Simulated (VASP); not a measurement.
# GaS: input slips in a band-gap run and what they do, part 2 of 2

Aim: see how common mistakes in a band-structure run show up, on GaS. The starting structure is a measured crystal structure from the Crystallography Open Database. Cell and atoms stay as given unless a step says otherwise.

VASP 6.6.1.

Results so far: reference 1.431 eV; a cutoff far too low 0.910 eV.

## (5) Bands with a hybrid's name typed into the meta-GGA tag

Level of this step: the functional as typed; plane waves and PAW (Ga_d, S) (VASP).

A slip made on purpose: a hybrid's name typed into the meta-GGA tag. Against step 2 the input has METAGGA = HSE06 and no GGA (also changed: NELM).

INCAR

```
SYSTEM = GaS
PREC = Accurate
ENCUT = 350
EDIFF = 1E-06
NELM = 60
ISMEAR = 0
SIGMA = 0.03
LREAL = .FALSE.
ALGO = Normal
NBANDS = 59
LORBIT = 11
LWAVE = .FALSE.
LCHARG = .FALSE.
KPAR = 4
METAGGA = HSE06
```

POSCAR

```
GaS
1.0
    3.5850000000      0.0000000000      0.0000000000
   -1.7925000000      3.1047010726      0.0000000000
    0.0000000000      0.0000000000     15.5000000000
Ga S
4 4
Direct
    0.6666666667      0.3333333333      0.8300000000
    0.3333333333      0.6666666667      0.3300000000
    0.6666666667      0.3333333333      0.6700000000
    0.3333333333      0.6666666667      0.1700000000
    0.6666666667      0.3333333333      0.4000000000
    0.3333333333      0.6666666667      0.9000000000
    0.6666666667      0.3333333333      0.1000000000
    0.3333333333      0.6666666667      0.6000000000
```

KPOINTS

```
Automatic mesh
0
Gamma
8 8 2
0 0 0
```

KPOINTS_OPT

```
Line mode
8
Line-mode
Reciprocal
  0.00000000   0.00000000   0.00000000 GAMMA
  0.50000000   0.00000000   0.00000000 M

  0.50000000   0.00000000   0.00000000 M
  0.33333333   0.33333333   0.00000000 K

  0.33333333   0.33333333   0.00000000 K
  0.00000000   0.00000000   0.00000000 GAMMA

  0.00000000   0.00000000   0.00000000 GAMMA
  0.00000000   0.00000000   0.50000000 A

  0.00000000   0.00000000   0.50000000 A
  0.50000000   0.00000000   0.50000000 L

  0.50000000   0.00000000   0.50000000 L
  0.33333333   0.33333333   0.50000000 H

  0.33333333   0.33333333   0.50000000 H
  0.00000000   0.00000000   0.50000000 A

  0.50000000   0.00000000   0.50000000 L
  0.50000000   0.00000000   0.00000000 M

  0.33333333   0.33333333   0.00000000 K
  0.33333333   0.33333333   0.50000000 H
```

The projector-augmented-wave data sets are Ga_d and S (LDA family, release 64).

Launch:

```console
$ mpirun -np 4 vasp_std
```

Log:

```text
[banner, memory and clock lines left out]
running    4 mpi-ranks, on    1 nodes
[...]
|                                                                             |
|     EEEEEEE  RRRRRR   RRRRRR   OOOOOOO  RRRRRR      ###     ###     ###     |
|     E        R     R  R     R  O     O  R     R     ###     ###     ###     |
|     E        R     R  R     R  O     O  R     R     ###     ###     ###     |
|     EEEEE    RRRRRR   RRRRRR   O     O  RRRRRR       #       #       #      |
|     E        R   R    R   R    O     O  R   R                               |
|     E        R    R   R    R   O     O  R    R      ###     ###     ###     |
|     EEEEEEE  R     R  R     R  OOOOOOO  R     R     ###     ###     ###     |
|                                                                             |
|     Error: One of the selected functionals does not exist.                  |
|                                                                             |
|       ---->  I REFUSE TO CONTINUE WITH THIS SICK JOB ... BYE!!! <----       |
|                                                                             |

1
1
1
1
```

It took 7.2 s on 4 MPI ranks of Intel Xeon Platinum 8488C (Sapphire Rapids), shared host.

VASP stopped with this message: “Error: One of the selected functionals does not exist”.

## (6) Bands with a fixed density without a density file

A slip made on purpose: a fixed density without a density file. Against step 2 the input has ICHARG = 11 (also changed: NELM).

Edit INCAR of step 5 so:

```diff
@@ -9,2 +9,3 @@
 ALGO = Normal
+GGA = CA
 NBANDS = 59
@@ -14,2 +15,2 @@
 KPAR = 4
-METAGGA = HSE06
+ICHARG = 11
```

POSCAR is that of step 5.

KPOINTS is that of step 5.

KPOINTS_OPT is that of step 5.

Launch:

```console
$ mpirun -np 4 vasp_std
```

Log:

```text
[banner, memory and clock lines left out]
[...]
LDA part: xc-table for (Slater(with rela. corr.)+CA(PZ))
 , standard interpolation
 POSCAR, INCAR and KPOINTS ok, starting setup
[...]
WARNING: CHGCAR is incomplete
|                                                                             |
|     EEEEEEE  RRRRRR   RRRRRR   OOOOOOO  RRRRRR      ###     ###     ###     |
|     E        R     R  R     R  O     O  R     R     ###     ###     ###     |
|     E        R     R  R     R  O     O  R     R     ###     ###     ###     |
|     EEEEE    RRRRRR   RRRRRR   O     O  RRRRRR       #       #       #      |
|     E        R   R    R   R    O     O  R   R                               |
|     E        R    R   R    R   O     O  R    R      ###     ###     ###     |
|     EEEEEEE  R     R  R     R  OOOOOOO  R     R     ###     ###     ###     |
|                                                                             |
|     ERROR: charge density could not be read from file CHGCAR for            |
|     ICHARG>10                                                               |
|                                                                             |
|       ---->  I REFUSE TO CONTINUE WITH THIS SICK JOB ... BYE!!! <----       |
|                                                                             |

1
1
1
1

[... 1 part as in an earlier step ...]
```

The job ended after 9 s (4 MPI ranks).

VASP stopped with this message: “ERROR: charge density could not be read from file CHGCAR for ICHARG>10”.

## (7) All runs side by side

```
                                        run            ended  gap (eV)  change (eV)  core minutes
                                  reference        converged     1.431            -          8.67
                       a cutoff far too low        converged      0.91       -0.522           1.6
                   too few electronic steps    not converged         -            -          3.53
a hybrid's name typed into the meta-GGA tag  stopped by VASP         -            -          0.48
     a fixed density without a density file  stopped by VASP         -            -           0.6
```

Core minutes are wall time times ranks of the run shown, on a shared host.

## (8) What came out

```
reference gap                                        : 1.431 eV
gap with a cutoff far too low                        : 0.910 eV
run with too few electronic steps                    : not converged
run with a hybrid's name typed into the meta-GGA tag : stopped by VASP
run with a fixed density without a density file      : stopped by VASP
```

What this shows: VASP stopped by itself in the runs with a hybrid's name typed into the meta-GGA tag and a fixed density without a density file. The run with too few electronic steps didn't converge. Finished, but with signs in the output that stand out against the reference: a cutoff far too low, with the gap changed by -0.52 eV (signs: a stress of up to 541.5 GPa and forces of up to 1.97 eV/Å). Further runs on this material are not shown.

[Lines on the potential files, build, host, timing and source positions are cut from VASP's logs without a mark.]

[Logs are printed without paths, hosts, clocks, repeated set-up lines and the standing remarks that a program may print on its own settings, such as how far it seeks lower states.]

[Hosts, paths, dates, database ids (printed as entryN), source tags and the programs' standing remarks are cut or masked in the printed files.]
